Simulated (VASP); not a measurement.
# MnCo3C (Pm-3m) in VASP: single point with PBEsol

Aim: the single point of MnCo3C with PBEsol.

All numbers are computed with VASP 6.6.1; they aren't measurements. Logs are shortened: lines on timing, memory, paths and dates and some standing lists are left out, and cuts for length are marked.

### Step 1. The cell of the first run

It takes space group Pm-3m (No. 221, cubic). The conventional cell has a = 3.754 Å, b = 3.754 Å, c = 3.754 Å, α = 90.00°, β = 90.00°, γ = 90.00°. Mn (site symmetry m-3m) has 12 Co at 2.65 Å and 8 C at 3.25 Å within 3.5 Å. Within 2.5 Å of Co (site symmetry 4/mmm) lie 2 C at 1.88 Å. C (site symmetry m-3m) has 6 Co at 1.88 Å within 2.5 Å.

### Step 2. Single point, PBEsol, collinear spin, ferromagnetic start

INCAR reads:

```
ALGO     = Normal         # electronic algorithm
EDIFF    = 1E-6           # SCF threshold, eV
ENCUT    = 600            # plane-wave cutoff, eV
GGA      = PS             # functional
GGA_COMPAT= F            
ISIF     = 2              # what is computed and relaxed
ISMEAR   = 1              # smearing method
ISPIN    = 2              # spin polarisation
LASPH    = T              # aspherical terms in the spheres
LCHARG   = F              # write CHGCAR
LMAXMIX  = 4              # l up to which the mixer works
LORBIT   = 11             # projections on sites
LREAL    = F              # projectors in reciprocal space
LWAVE    = F              # write WAVECAR
MAGMOM   = 2.8 1.8 1.8 1.8 0 # initial moments
NBANDS   = 34             # bands
NELM     = 200            # most SCF steps
PREC     = Accurate       # precision mode
SIGMA    = 0.05           # smearing width, eV
```

KPOINTS reads:

```
k-points
0
Gamma
  5 5 5
```

POSCAR reads:

```
MnCo3C
1.0
    3.7543440000      0.0000000000      0.0000000000
    0.0000000000      3.7543440000      0.0000000000
    0.0000000000      0.0000000000      3.7543440000
Mn Co C
1 3 1
Direct
    0.5000000000      0.5000000000      0.5000000000
    0.5000000000      0.0000000000      0.0000000000
    0.0000000000      0.0000000000      0.5000000000
    0.0000000000      0.5000000000      0.0000000000
    0.0000000000      0.0000000000      0.0000000000
```

Potentials or basis: VASP PAW PBE potentials, release 64 (Mn_pv, Co, C).

Launch:

```bash
cat potpaw_PBE.64/Mn_pv/POTCAR potpaw_PBE.64/Co/POTCAR potpaw_PBE.64/C/POTCAR > POTCAR
mpirun -np 1 vasp_std > vasp.out
```

OUTCAR:

```text
EDIFF = 1E-6
   ENCUT = 600
   GGA = PS
   ISIF = 2
   ISMEAR = 1
   ISPIN = 2
   LASPH = T
   LORBIT = 11
   LREAL = F
   NELM = 200
   PREC = Accurate

 ion  position               nearest neighbor table
   1  0.500  0.500  0.500-   2 2.65   3 2.65   4 2.65   2 2.65   4 2.65   2 2.65   3 2.65   2 2.65
                             3 2.65   4 2.65   4 2.65   3 2.65
   2  0.500  0.000  0.000-   5 1.88   5 1.88   4 2.65   1 2.65   1 2.65   3 2.65   1 2.65   4 2.65
                             1 2.65   3 2.65   4 2.65   3 2.65   3 2.65   4 2.65
   3  0.000  0.000  0.500-   5 1.88   5 1.88   4 2.65   1 2.65   2 2.65   4 2.65   2 2.65   1 2.65
                             4 2.65   4 2.65   1 2.65   2 2.65   2 2.65   1 2.65
   4  0.000  0.500  0.000-   5 1.88   5 1.88   3 2.65   1 2.65   1 2.65   3 2.65   2 2.65   3 2.65
                             2 2.65   3 2.65   1 2.65   2 2.65   1 2.65   2 2.65
   5  0.000  0.000  0.000-   2 1.88   3 1.88   4 1.88   3 1.88   4 1.88   2 1.88

  LATTYP: Found a simple cubic cell.
 ALAT       =     3.7543440000

  Lattice vectors:

 A1 = (   3.7543440000,   0.0000000000,   0.0000000000)
 A2 = (   0.0000000000,   3.7543440000,   0.0000000000)
 A3 = (   0.0000000000,   0.0000000000,   3.7543440000)

Analysis of symmetry for initial positions (statically):
=====================================================================
 Subroutine PRICEL returns:
 Original cell was already a primitive cell.

 Routine SETGRP: Setting up the symmetry group for a
 simple cubic supercell.

 Subroutine GETGRP returns: Found 48 space group operations
 (whereof 48 operations were pure point group operations)
 out of a pool of 48 trial point group operations.

The static configuration has the point symmetry O_h .

Analysis of symmetry for dynamics (positions and initial velocities):
=====================================================================
 Subroutine PRICEL returns:
 Original cell was already a primitive cell.

 Routine SETGRP: Setting up the symmetry group for a
 simple cubic supercell.

 Subroutine GETGRP returns: Found 48 space group operations
 (whereof 48 operations were pure point group operations)
 out of a pool of 48 trial point group operations.

The dynamic configuration has the point symmetry O_h .

Analysis of structural, dynamic, and magnetic symmetry:
=====================================================================
 Subroutine PRICEL returns:
 Original cell was already a primitive cell.

 Routine SETGRP: Setting up the symmetry group for a
 simple cubic supercell.

 Subroutine GETGRP returns: Found 48 space group operations
 (whereof 48 operations were pure point group operations)
 out of a pool of 48 trial point group operations.

The overall configuration has the point symmetry O_h .

 Subroutine INISYM returns: Found 48 space group operations
 (whereof 48 operations are pure point group operations),
 and found     1 'primitive' translations

----------------------------------------------------------------------------------------

                                     Primitive cell

  volume of cell :      52.9178

  direct lattice vectors                    reciprocal lattice vectors
     3.754344000  0.000000000  0.000000000     0.266358117  0.000000000  0.000000000
     0.000000000  3.754344000  0.000000000     0.000000000  0.266358117  0.000000000
     0.000000000  0.000000000  3.754344000     0.000000000  0.000000000  0.266358117

  length of vectors
     3.754344000  3.754344000  3.754344000     0.266358117  0.266358117  0.266358117

  position of ions in fractional coordinates (direct lattice)
     0.500000000  0.500000000  0.500000000
     0.500000000  0.000000000  0.000000000
     0.000000000  0.000000000  0.500000000
     0.000000000  0.500000000  0.000000000
     0.000000000  0.000000000  0.000000000

  ion indices of the primitive-cell ions
   primitive index   ion index
                 1           1
                 2           2
                 3           3
                 4           4
                 5           5

----------------------------------------------------------------------------------------

 KPOINTS: k-points

Automatic generation of k-mesh.
 Grid dimensions read from file:
 generate k-points for:    5    5    5

 Generating k-lattice:

  Cartesian coordinates                     Fractional coordinates (reciprocal lattice)
     0.053271623  0.000000000  0.000000000     0.200000000  0.000000000  0.000000000
     0.000000000  0.053271623  0.000000000     0.000000000  0.200000000  0.000000000
     0.000000000  0.000000000  0.053271623     0.000000000  0.000000000  0.200000000

  Length of vectors
     0.053271623  0.053271623  0.053271623

  Shift w.r.t. Gamma in fractional coordinates (k-lattice)
     0.000000000  0.000000000  0.000000000

 Subroutine IBZKPT returns following result:
 ===========================================

 Found     10 irreducible k-points:

 Following reciprocal coordinates:
            Coordinates               Weight
  0.000000  0.000000  0.000000      1.000000
  0.200000  0.000000  0.000000      6.000000
  0.400000  0.000000  0.000000      6.000000
  0.200000  0.200000  0.000000     12.000000
  0.400000  0.200000  0.000000     24.000000
  0.400000  0.400000  0.000000     12.000000
  0.200000  0.200000  0.200000      8.000000
  0.400000  0.200000  0.200000     24.000000
  0.400000  0.400000  0.200000     24.000000
  0.400000  0.400000  0.400000      8.000000
   k-points           NKPTS =     10   k-points in BZ     NKDIM =     10   number of bands    NBANDS=     34
   number of dos      NEDOS =    301   number of ions     NIONS =      5
   total plane-waves  NPLWV =  27000
   dimension x,y,z NGX =    30 NGY =   30 NGZ =   30
   dimension x,y,z NGXF=    60 NGYF=   60 NGZF=   60
   ions per type =               1   3   1
   NGX,Y,Z   is equivalent  to a cutoff of  13.28, 13.28, 13.28 a.u.
   NGXF,Y,Z  is equivalent  to a cutoff of  26.57, 26.57, 26.57 a.u.
 SYSTEM =  unknown system
   PREC   = accura    normal or accurate (medium, high low for compatibility)
   ISTART =      0    job   : 0-new  1-cont  2-samecut
   ICHARG =      2    charge: 1-file 2-atom 10-const
   ISPIN  =      2    spin polarized calculation?
   LNONCOLLINEAR =      F non collinear calculations
   LSORBIT =      F    spin-orbit coupling
   LASPH  =      T    aspherical Exc in radial PAW
   ENCUT  =  600.0 eV  44.10 Ry    6.64 a.u.   7.50  7.50  7.50*2*pi/ulx,y,z
   NELM   =    200;   NELMIN=  2; NELMDL= -5     # of ELM steps
   EDIFF  = 0.1E-05   stopping-criterion for ELM
   LREAL  =      F    real-space projection
   EDIFFG = 0.1E-04   stopping-criterion for IOM
   NSW    =      0    number of steps for IOM
   IBRION =     -1    ionic relax: 0-MD 1-quasi-New 2-CG
   NFREE  =      0    steps in history (QN), initial steepest desc. (CG)
   ISIF   =      2    stress and relaxation
   ISYM   =      2    0-nonsym 1-usesym 2-fastsym
   POTIM  = 0.5000    time-step for ionic-motion
   TEBEG  =    0.0;   TEEND  =   0.0 temperature during run
   PSTRESS=    0.0 pullay stress
   NELECT =      44.0000    total number of electrons
   NUPDOWN=      -1.0000    fix difference up-down
   EMIN   =  10.00;   EMAX   =-10.00  energy-range for DOS
   EFERMI =   0.00;   METHOD = LEGACY
   ISMEAR =     1;   SIGMA  =   0.05  broadening in eV -4-tet -1-fermi 0-gaus
   EFERMI_NEDOS =   21; number of points for ismear=-14 and -15
   IALGO  =     38    algorithm
   IMIX   =      4    mixing-type and parameters
     AMIX     =   0.40;   BMIX     =  1.00
     AMIX_MAG =   1.60;   BMIX_MAG =  1.00
  volume/ion in A,a.u.               =      10.58        71.42
  Fermi-wavevector in a.u.,A,eV,Ry     =   1.539424  2.909090 32.243455  2.369827
  Thomas-Fermi vector in A             =   2.645654
   LORBIT       =     11    0 simple, 1 ext, 2 COOP (PROOUT), +10 PAW based schemes
   GGA     = PS    functional components
   LHFCALC =     F    Hartree Fock is set to
   AEXX    =    0.0000 exact exchange contribution
   IVDW    =     0    specifies the selected vdW correction
   LEPSILON=     F    determine dielectric tensor
   LRPA    =     F    only Hartree local field effects (RPA)
 spin polarized calculation
 Methfessel and Paxton  Order N= 1 SIGMA  =   0.05
  energy-cutoff  :      600.00
  volume of cell :       52.92
 maximum number of plane-waves:      1791
 NGX is ok and might be reduce to    30
   NGX = 15   NGY = 15   NGZ = 15

 number of electron      43.9999984 magnetization       6.0078475

 Free energy of the ion-electron system (eV)
  ---------------------------------------------------
  ext. energy  EPLUGINS =         0.00000000
  ---------------------------------------------------
  free energy    TOTEN  =       -42.25292416 eV

  energy without entropy =      -42.25203864  energy(sigma->0) =      -42.25262899

 E-fermi :   9.1967     XC(G=0): -13.1683

 val. band max:        9.1945792361   @ k =   0.4000   0.2000   0.0000
 cond. band min:       9.2709539678   @ k =   0.4000   0.4000   0.0000
 fundamental gap:      0.0763747317
 Fermi energy:         9.1966648251

 spin component 1

 k-point     1 :       0.0000    0.0000    0.0000
  band No.  band energies     occupation
      1     -40.1374      1.00000
      2     -40.1374      1.00000
      3     -40.1374      1.00000
      4      -4.5679      1.00000
      5       2.7540      1.00000
      6       4.8255      1.00000
[... 26 lines left out ...]
     33      16.6967      0.00000
     34      21.5416      0.00000

 k-point     2 :       0.2000    0.0000    0.0000
  band No.  band energies     occupation
      1     -40.1388      1.00000
      2     -40.1375      1.00000
      3     -40.1375      1.00000
      4      -4.3097      1.00000
      5       2.8693      1.00000
      6       4.4467      1.00000
[... 288 lines left out ...]
 k-point    10 :       0.4000    0.4000    0.4000
  band No.  band energies     occupation
      1     -40.1401      1.00000
      2     -40.1399      1.00000
      3     -40.1399      1.00000
      4      -2.2018      1.00000
      5       2.0393      1.00000
      6       2.0393      1.00000
[... 26 lines left out ...]
     33      20.1489      0.00000
     34      20.1489      0.00000
 Fermi energy:         9.1966648251

 spin component 2

 k-point     1 :       0.0000    0.0000    0.0000
  band No.  band energies     occupation
      1     -36.1977      1.00000
      2     -36.1977      1.00000
      3     -36.1977      1.00000
      4      -4.5329      1.00000
      5       3.1723      1.00000
      6       5.8930      1.00000
[... 26 lines left out ...]
     33      17.7128      0.00000
     34      21.6499      0.00000

 k-point     2 :       0.2000    0.0000    0.0000
  band No.  band energies     occupation
      1     -36.1995      1.00000
      2     -36.1977      1.00000
      3     -36.1977      1.00000
      4      -4.2792      1.00000
      5       3.2363      1.00000
      6       4.7208      1.00000
[... 288 lines left out ...]
 k-point    10 :       0.4000    0.4000    0.4000
  band No.  band energies     occupation
      1     -36.2013      1.00000
      2     -36.2010      1.00000
      3     -36.2010      1.00000
      4      -2.2184      1.00000
      5       2.2901      1.00000
      6       2.2901      1.00000
[... 26 lines left out ...]
     33      20.6388      0.00000
     34      20.6388      0.00000

------------------------ aborting loop because EDIFF is reached ----------------------------------------

  FORCE on cell =-STRESS in cart. coord.  units (eV):
  Direction    XX          YY          ZZ          XY          YZ          ZX
  --------------------------------------------------------------------------------------
  -------------------------------------------------------------------------------------
  Total       -3.4086843     -3.4086843     -3.4086843      0.0000000     -0.0000000     -0.0000000
  in kB     -103.2036781   -103.2036781   -103.2036781      0.0000000     -0.0000000     -0.0000000
  external PRESSURE =    -103.2036781 kB  Pullay stress =       0.0000000 kB

 VOLUME and BASIS-vectors are now :
 -----------------------------------------------------------------------------
  energy-cutoff  :      600.00
  volume of cell :       52.92
      direct lattice vectors                 reciprocal lattice vectors
     3.754344000  0.000000000  0.000000000     0.266358117  0.000000000  0.000000000
     0.000000000  3.754344000  0.000000000     0.000000000  0.266358117  0.000000000
     0.000000000  0.000000000  3.754344000     0.000000000  0.000000000  0.266358117

 POSITION                                       TOTAL-FORCE (eV/Angst)
 -----------------------------------------------------------------------------------
      1.87717      1.87717      1.87717         0.000000      0.000000      0.000000
      1.87717      0.00000      0.00000         0.000000      0.000000      0.000000
      0.00000      0.00000      1.87717         0.000000      0.000000      0.000000
      0.00000      1.87717      0.00000         0.000000      0.000000      0.000000
      0.00000      0.00000      0.00000         0.000000      0.000000      0.000000
 -----------------------------------------------------------------------------------
    total drift:                                0.000000     -0.000000      0.000000

  FREE ENERGIE OF THE ION-ELECTRON SYSTEM (eV)
  ---------------------------------------------------
  free  energy   TOTEN  =       -42.2529241642 eV

  energy  without entropy=      -42.2520386437  energy(sigma->0) =      -42.25262899

 total charge

# of ion       s       p       d       tot
------------------------------------------
    1        0.312   6.242   4.964  11.518
    2        0.450   0.603   7.418   8.471
    3        0.450   0.603   7.418   8.471
    4        0.450   0.603   7.418   8.471
    5        0.890   1.547   0.000   2.437
--------------------------------------------------
tot          2.551   9.599  27.219  39.369

 magnetization (x)

# of ion       s       p       d       tot
------------------------------------------
    1        0.021   0.017   3.692   3.730
    2       -0.009  -0.015   0.765   0.741
    3       -0.009  -0.015   0.765   0.741
    4       -0.009  -0.015   0.765   0.741
    5        0.004  -0.027   0.000  -0.023
--------------------------------------------------
tot         -0.002  -0.054   5.986   5.929
```

Run time: 61 s. Hardware: 1 thread of AMD EPYC 7R43 (Zen 3), shared host; peak memory 0.17 GiB.

What came out:

| Property | Result |
| --- | --- |
| Free energy | -42.2529 eV |
| Pressure | -10.3 GPa |
| Band gap on the k mesh | zero (filled and empty bands overlap) |
| Net moment | 6.01 μB per cell |
| Site moments | Mn +3.73; Co +0.74; C -0.02 μB |
| Valence electrons inside the program's atomic spheres | Mn 11.52; Co 8.47; C 2.44 |

Caveat: the cell stands under tension; the PAW data sets were made with another functional, which shifts forces and pressure a little.

The gap in the log of VASP goes by the Fermi energy; the results here count the filled bands.